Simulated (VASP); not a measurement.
# SnC30 (a cell with a defect) in VASP: relaxation of the atoms with PBE

Aim: the relaxation of the atoms of SnC30 (a cell with a defect) with PBE.

All numbers are computed with VASP 6.6.1; they aren't measurements. Logs are shortened: lines on timing, memory, paths and dates and some standing lists are left out, and cuts for length are marked.

## (1) The cell of the first run

The cell holds a defect, 31 atoms: a = 6.186 Å, b = 6.186 Å, c = 6.186 Å, α = 109.47°, β = 109.47°, γ = 109.47°.

## (2) Relaxation of the atoms, PBE, collinear spin

INCAR

```
SYSTEM = SnC30
PREC = Accurate
ENCUT = 520
EDIFF = 1E-7
ISMEAR = 0
SIGMA = 0.01
LREAL = Auto
LASPH = .TRUE.
NELM = 200
ALGO = Normal
ISIF = 2
LWAVE = .FALSE.
LCHARG = .FALSE.
ISPIN = 2
MAGMOM = 0.01 0.01 0.03 0.03 0.04 0.02 0.02 0.16 0.03 0.03 0.15 0.04 0 0.04 0.23 0 0.04 0.23 0.04 0.03 0.16 0.15 0.03 0.02 0.04 0.02 0.01 0.01 0.03 0.03 0.07
LORBIT = 11
NUPDOWN = 3.0
GGA = PE
IBRION = 2
NSW = 100
EDIFFG = -0.03
NELECT = 133.0
GGA_COMPAT = .FALSE.
NELMIN = 4
```

KPOINTS

```
Automatic mesh
0
Gamma
  1 1 1
  0.25 0.25 0.25
```

POSCAR

```
SnC30
1.0
   -3.5716218700      3.5716218700      3.5716218700
    3.5716218700     -3.5716218700      3.5716218700
    3.5716218700      3.5716218700     -3.5716218700
C Sn
30 1
Direct
    0.0000000000      0.0000000000      0.0000000000
    0.0000000000      0.2500000000      0.7500000000
    0.0000000000      0.5000000000      0.5000000000
    0.0000000000      0.7500000000      0.2500000000
    0.2500000000      0.0000000000      0.7500000000
    0.2500000000      0.2500000000      0.5000000000
    0.2500000000      0.7500000000      0.0000000000
    0.5000000000      0.0000000000      0.5000000000
    0.5000000000      0.2500000000      0.2500000000
    0.5000000000      0.5000000000      0.0000000000
    0.5000000000      0.7500000000      0.7500000000
    0.7500000000      0.0000000000      0.2500000000
    0.7500000000      0.2500000000      0.0000000000
    0.7500000000      0.5000000000      0.7500000000
    0.7500000000      0.7500000000      0.5000000000
    0.0000000000      0.0000000000      0.7500000000
    0.0000000000      0.2500000000      0.5000000000
    0.0000000000      0.5000000000      0.2500000000
    0.0000000000      0.7500000000      0.0000000000
    0.2500000000      0.0000000000      0.5000000000
    0.2500000000      0.2500000000      0.2500000000
    0.2500000000      0.5000000000      0.0000000000
    0.2500000000      0.7500000000      0.7500000000
    0.5000000000      0.0000000000      0.2500000000
    0.5000000000      0.2500000000      0.0000000000
    0.5000000000      0.5000000000      0.7500000000
    0.7500000000      0.0000000000      0.0000000000
    0.7500000000      0.2500000000      0.7500000000
    0.7500000000      0.5000000000      0.5000000000
    0.7500000000      0.7500000000      0.2500000000
    0.5000000000      0.7500000000      0.5000000000
```

Potentials or basis: VASP PAW PBE potentials, release 64 (C, Sn_d).

Started as:

```bash
$ cat potpaw_PBE.64/C/POTCAR potpaw_PBE.64/Sn_d/POTCAR > POTCAR
$ mpirun -np 1 vasp_std > vasp.out
```

OUTCAR:

```text
SYSTEM = SnC30
   PREC = Accurate
   ENCUT = 520
   EDIFF = 1E-7
   ISMEAR = 0
   LREAL = Auto
   LASPH = .TRUE.
   NELM = 200
   ISIF = 2
   ISPIN = 2
   LORBIT = 11
   NUPDOWN = 3.0
   GGA = PE
   IBRION = 2
   NSW = 100
   EDIFFG = -0.03
   NELECT = 133.0
   NELMIN = 4

 ion  position               nearest neighbor table
   1  0.000  0.000  0.000-  16 1.55  19 1.55  21 1.55  27 1.55
   2  0.000  0.250  0.750-  16 1.55  17 1.55  22 1.55  28 1.55
   3  0.000  0.500  0.500-  17 1.55  18 1.55  23 1.55  29 1.55
   4  0.000  0.750  0.250-  18 1.55  19 1.55  20 1.55  30 1.55
   5  0.250  0.000  0.750-  16 1.55  20 1.55  23 1.55  25 1.55
   6  0.250  0.250  0.500-  17 1.55  20 1.55  21 1.55  26 1.55
   7  0.250  0.750  0.000-  19 1.55  22 1.55  23 1.55  24 1.55
   8  0.500  0.000  0.500-  20 1.55  24 1.55  28 1.55  31 1.55
   9  0.500  0.250  0.250-  21 1.55  24 1.55  25 1.55  29 1.55
  10  0.500  0.500  0.000-  22 1.55  25 1.55  26 1.55  30 1.55
  11  0.500  0.750  0.750-  23 1.55  26 1.55  27 1.55  31 1.55
  12  0.750  0.000  0.250-  17 1.55  24 1.55  27 1.55  30 1.55
  13  0.750  0.250  0.000-  18 1.55  25 1.55  27 1.55  28 1.55
  14  0.750  0.500  0.750-  19 1.55  26 1.55  28 1.55  29 1.55
  15  0.750  0.750  0.500-  16 1.55  29 1.55  30 1.55  31 1.55
  16  0.000  0.000  0.750-   1 1.55   2 1.55   5 1.55  15 1.55  31 2.53
  17  0.000  0.250  0.500-   2 1.55   3 1.55   6 1.55  12 1.55
  18  0.000  0.500  0.250-   3 1.55   4 1.55  13 1.55  31 2.53
  19  0.000  0.750  0.000-   1 1.55   4 1.55   7 1.55  14 1.55
  20  0.250  0.000  0.500-   4 1.55   5 1.55   6 1.55   8 1.55  31 2.53
  21  0.250  0.250  0.250-   1 1.55   6 1.55   9 1.55  31 2.53
  22  0.250  0.500  0.000-   2 1.55   7 1.55  10 1.55  31 2.53
  23  0.250  0.750  0.750-   3 1.55   5 1.55   7 1.55  11 1.55  31 2.53
  24  0.500  0.000  0.250-   7 1.55   8 1.55   9 1.55  12 1.55  31 2.53
  25  0.500  0.250  0.000-   5 1.55   9 1.55  10 1.55  13 1.55
  26  0.500  0.500  0.750-   6 1.55  10 1.55  11 1.55  14 1.55  31 2.53
  27  0.750  0.000  0.000-   1 1.55  11 1.55  12 1.55  13 1.55  31 2.53
  28  0.750  0.250  0.750-   2 1.55   8 1.55  13 1.55  14 1.55  31 2.53
  29  0.750  0.500  0.500-   3 1.55   9 1.55  14 1.55  15 1.55  31 2.53
  30  0.750  0.750  0.250-   4 1.55  10 1.55  12 1.55  15 1.55  31 2.53
  31  0.500  0.750  0.500-   8 1.55  11 1.55  15 1.55  16 2.53  20 2.53  23 2.53  24 2.53  26 2.53
                            27 2.53  28 2.53  29 2.53  30 2.53  22 2.53  21 2.53  18 2.53

  LATTYP: Found a body centered cubic cell.
 ALAT       =     7.1432437400

  Lattice vectors:

 A1 = (  -3.5716218700,   3.5716218700,   3.5716218700)
 A2 = (   3.5716218700,  -3.5716218700,   3.5716218700)
 A3 = (   3.5716218700,   3.5716218700,  -3.5716218700)

Analysis of symmetry for initial positions (statically):
=====================================================================
 Subroutine PRICEL returns:
 Original cell was already a primitive cell.

 Routine SETGRP: Setting up the symmetry group for a
 body centered cubic supercell.

 Subroutine GETGRP returns: Found  6 space group operations
 (whereof  2 operations were pure point group operations)
 out of a pool of 48 trial point group operations.

The static configuration has the point symmetry C_1h.
 The point group associated with its full space group is C_3v.

Analysis of symmetry for dynamics (positions and initial velocities):
=====================================================================
 Subroutine PRICEL returns:
 Original cell was already a primitive cell.

 Routine SETGRP: Setting up the symmetry group for a
 body centered cubic supercell.

 Subroutine GETGRP returns: Found  6 space group operations
 (whereof  2 operations were pure point group operations)
 out of a pool of 48 trial point group operations.

The dynamic configuration has the point symmetry C_1h.
 The point group associated with its full space group is C_3v.

Analysis of structural, dynamic, and magnetic symmetry:
=====================================================================
 Subroutine PRICEL returns:
 Original cell was already a primitive cell.

 Routine SETGRP: Setting up the symmetry group for a
 body centered cubic supercell.

 Subroutine GETGRP returns: Found  1 space group operations
 (whereof  1 operations were pure point group operations)
 out of a pool of 48 trial point group operations.

The overall configuration has the point symmetry C_1 .

 Subroutine INISYM returns: Found  1 space group operations
 (whereof  1 operations are pure point group operations),
 and found     1 'primitive' translations

[... 142 lines left out ...]
   EFERMI =   0.00;   METHOD = LEGACY
   ISMEAR =     0;   SIGMA  =   0.01  broadening in eV -4-tet -1-fermi 0-gaus
   EFERMI_NEDOS =   21; number of points for ismear=-14 and -15
   IALGO  =     38    algorithm
   IMIX   =      4    mixing-type and parameters
     AMIX     =   0.40;   BMIX     =  1.00
     AMIX_MAG =   1.60;   BMIX_MAG =  1.00
  volume/ion in A,a.u.               =       5.88        39.67
  Fermi-wavevector in a.u.,A,eV,Ry     =   1.473918  2.785301 29.557752  2.172433
  Thomas-Fermi vector in A             =   2.588752
   LORBIT       =     11    0 simple, 1 ext, 2 COOP (PROOUT), +10 PAW based schemes
   GGA     = PE    functional components
   LHFCALC =     F    Hartree Fock is set to
   AEXX    =    0.0000 exact exchange contribution
   IVDW    =     0    specifies the selected vdW correction
   LEPSILON=     F    determine dielectric tensor
   LRPA    =     F    only Hartree local field effects (RPA)
 conjugate gradient relaxation of ions
 spin polarized calculation
 Gauss-broadening in eV      SIGMA  =   0.01
  energy-cutoff  :      520.00
  volume of cell :      182.25
 maximum number of plane-waves:      4904
 NGX is ok and might be reduce to    48
   NGX = 23   NGY = 23   NGZ = 23

--------------------------------------- Ionic step        1  -------------------------------------------

 number of electron     133.0000021 magnetization       2.9999998

 Free energy of the ion-electron system (eV)
  ---------------------------------------------------
  ext. energy  EPLUGINS =         0.00000000
  ---------------------------------------------------
  free energy    TOTEN  =      -256.53814374 eV

  energy without entropy =     -256.53250190  energy(sigma->0) =     -256.53532282

 E-fermi :   9.4508     XC(G=0): -13.2867

 val. band max:       11.4181321681   @ k =   0.2500   0.2500   0.2500
 cond. band min:       9.4508717223   @ k =   0.2500   0.2500   0.2500
 fundamental gap:     -1.9672604459
 Fermi energy:        11.4865742404

 spin component 1

 k-point     1 :       0.2500    0.2500    0.2500
  band No.  band energies     occupation
      1     -13.9709      1.00000
      2     -13.9707      1.00000
      3     -12.8588      1.00000
      4     -12.5481      1.00000
      5     -12.5480      1.00000
      6      -9.6900      1.00000
[... 154 lines left out ...]
     77      16.8731      0.00000
     78      17.0082      0.00000
 [bands above 78 left out]

------------------------ aborting loop because EDIFF is reached ----------------------------------------

  FORCE on cell =-STRESS in cart. coord.  units (eV):
  Direction    XX          YY          ZZ          XY          YZ          ZX
  --------------------------------------------------------------------------------------
  -------------------------------------------------------------------------------------
  Total       42.9427349     42.9378903     42.9408500    -20.5994744    -20.6015204    -20.5998885
  in kB      377.5233956    377.4808047    377.5068247   -181.0966054   -181.1145921   -181.1002457
  external PRESSURE =     377.5036750 kB  Pullay stress =       0.0000000 kB
[... 176 lines left out ...]
  FREE ENERGIE OF THE ION-ELECTRON SYSTEM (eV)
  ---------------------------------------------------
  free  energy   TOTEN  =      -251.3046535863 eV

  energy  without entropy=     -251.2990119674  energy(sigma->0) =     -251.30183278

[... ionic steps 4 to 22 ...]

--------------------------------------- Ionic step       23  -------------------------------------------

 number of electron     132.9999999 magnetization       3.0000001

------------------------ aborting loop because EDIFF is reached ----------------------------------------
[... 125 lines left out ...]
--------------------------------------- Ionic step       25  -------------------------------------------

 number of electron     133.0000000 magnetization       3.0000001

 Free energy of the ion-electron system (eV)
  ---------------------------------------------------
  ext. energy  EPLUGINS =         0.00000000
  ---------------------------------------------------
  free energy    TOTEN  =      -274.90510054 eV

  energy without entropy =     -274.90510054  energy(sigma->0) =     -274.90510054

 E-fermi :  10.0271     XC(G=0): -13.2958

 val. band max:       11.3716475505   @ k =   0.2500   0.2500   0.2500
 cond. band min:      10.2027083337   @ k =   0.2500   0.2500   0.2500
 fundamental gap:     -1.1689392168
 Fermi energy:        11.4340866500

 spin component 1

 k-point     1 :       0.2500    0.2500    0.2500
  band No.  band energies     occupation
      1     -11.1440      1.00000
      2     -11.0577      1.00000
      3     -10.7628      1.00000
      4     -10.7328      1.00000
      5     -10.5582      1.00000
      6      -9.6716      1.00000
[... 154 lines left out ...]
     77      16.8471      0.00000
     78      17.2512      0.00000
 [bands above 78 left out]

------------------------ aborting loop because EDIFF is reached ----------------------------------------

  FORCE on cell =-STRESS in cart. coord.  units (eV):
  Direction    XX          YY          ZZ          XY          YZ          ZX
  --------------------------------------------------------------------------------------
  -------------------------------------------------------------------------------------
  Total       19.4598438     17.3417259      7.8873553    -11.5688008     -8.0492516     -8.7702245
  in kB      171.0777461    152.4566905     69.3402771   -101.7050494    -70.7635600    -77.1018649
  external PRESSURE =     130.9582379 kB  Pullay stress =       0.0000000 kB
[... 46 lines left out ...]
  FREE ENERGIE OF THE ION-ELECTRON SYSTEM (eV)
  ---------------------------------------------------
  free  energy   TOTEN  =      -274.9051005370 eV

  energy  without entropy=     -274.9051005370  energy(sigma->0) =     -274.90510054

 reached required accuracy - stopping structural energy minimisation

 total charge

# of ion       s       p       d       tot
------------------------------------------
    1        0.823   1.742   0.000   2.565
    2        0.823   1.748   0.000   2.571
    3        0.831   1.761   0.000   2.592
    4        0.832   1.762   0.000   2.594
    5        0.828   1.748   0.000   2.576
    6        0.831   1.759   0.000   2.590
[... 23 lines left out ...]
   30        0.831   1.761   0.000   2.592
   31        1.119   1.540  10.343  13.002
--------------------------------------------------
tot         26.026  54.149  10.343  90.518

 magnetization (x)

# of ion       s       p       d       tot
------------------------------------------
    1       -0.000   0.010   0.000   0.010
    2       -0.001   0.004   0.000   0.003
    3        0.002   0.028   0.000   0.030
    4        0.001   0.024   0.000   0.024
    5        0.002   0.039   0.000   0.041
    6        0.002   0.030   0.000   0.032
[... 23 lines left out ...]
   30        0.002   0.028   0.000   0.030
   31       -0.021   0.092   0.176   0.248
--------------------------------------------------
tot          0.100   1.932   0.176   2.208
```

It took 49 min on 1 thread of Intel Xeon 6975P-C (Granite Rapids), shared host; peak memory 0.41 GiB.

What came out:

```
Free energy                                           : -274.9051 eV
Largest force after relaxing                          : 0.016 eV/Å
Net moment                                            : 3.00 μB per cell
Site moments                                          : C +0.01, +0.00, +0.03, +0.02, +0.04, +0.19, +0.28, +0.05, +0.18 (each value once); Sn +0.25 μB
Valence electrons inside the program's atomic spheres : C 2.56, 2.57, 2.59, 2.58, 2.60 (each value once); Sn 13.00
```

Forces in eV/Å, atoms in the order of the input:
```
C    0.001  0.006  0.000
C   -0.002  0.002 -0.009
C   -0.003  0.000  0.003
C    0.001  0.003 -0.003
C    0.003  0.004  0.006
C    0.002  0.006 -0.003
C    0.004  0.000  0.005
C    0.001  0.004  0.005
C    0.010  0.006  0.001
C    0.012  0.010 -0.001
C   -0.001  0.012 -0.010
C   -0.006  0.001  0.007
C   -0.003 -0.009 -0.005
C   -0.007  0.010 -0.003
C    0.000  0.005  0.003
C   -0.002 -0.004  0.000
C    0.000  0.002  0.004
C   -0.004 -0.007  0.000
C    0.006  0.000 -0.001
C   -0.004 -0.009  0.004
C    0.012 -0.007  0.001
C    0.000 -0.007  0.005
C   -0.007  0.002 -0.003
C    0.005 -0.010  0.001
C    0.001 -0.005  0.000
C    0.001  0.000 -0.008
C   -0.009 -0.007  0.003
C   -0.005 -0.011 -0.010
C   -0.004 -0.003  0.010
C    0.000  0.003  0.002
Sn  -0.001  0.004 -0.005
```

Final structure:
```
C Sn
1.0
    -3.57162    3.57162    3.57162
     3.57162   -3.57162    3.57162
     3.57162    3.57162   -3.57162
C Sn
30 1
Direct
  0.00441 0.00404 0.00432
  0.00224 0.25224 0.75236
  0.00217 0.50203 0.50614
  0.99963 0.75721 0.25278
  0.25535 0.00614 0.75598
  0.25173 0.25264 0.50579
  0.25117 0.75593 0.00211
  0.50089 0.03103 0.50467
  0.50717 0.24940 0.25257
  0.50625 0.50128 0.00142
  0.50532 0.75606 0.78839
  0.75522 0.00518 0.25722
  0.75457 0.25496 0.00492
  0.75601 0.50576 0.75581
  0.77945 0.75045 0.50353
  0.00360 0.00320 0.75329
  0.00282 0.25287 0.50089
  0.97858 0.50761 0.25459
  0.00203 0.75231 0.00221
  0.25084 0.00857 0.50545
  0.25719 0.22693 0.25340
  0.25280 0.50209 0.96962
  0.25182 0.75676 0.75654
  0.50632 0.00538 0.25227
  0.50269 0.25189 0.00205
  0.50689 0.50216 0.75588
  0.75593 0.00596 0.00583
  0.75376 0.25414 0.75387
  0.75835 0.50079 0.50526
  0.75584 0.75600 0.25193
  0.37898 0.62899 0.37895
```

Caveat: the k points lie up to 1.24 Å⁻¹ apart, too coarse for converged energies, forces and pressures; the cell carries a net charge on a neutralising background, which shifts energy and pressure; the cell is charged against a uniform background, so pressure and absolute levels hang on convention; the moment is held away from its start; spin-orbit coupling is left out, which moves the levels of the heavy elements; the total moment is fixed, so each spin has its own Fermi level and the state may be an excited one.
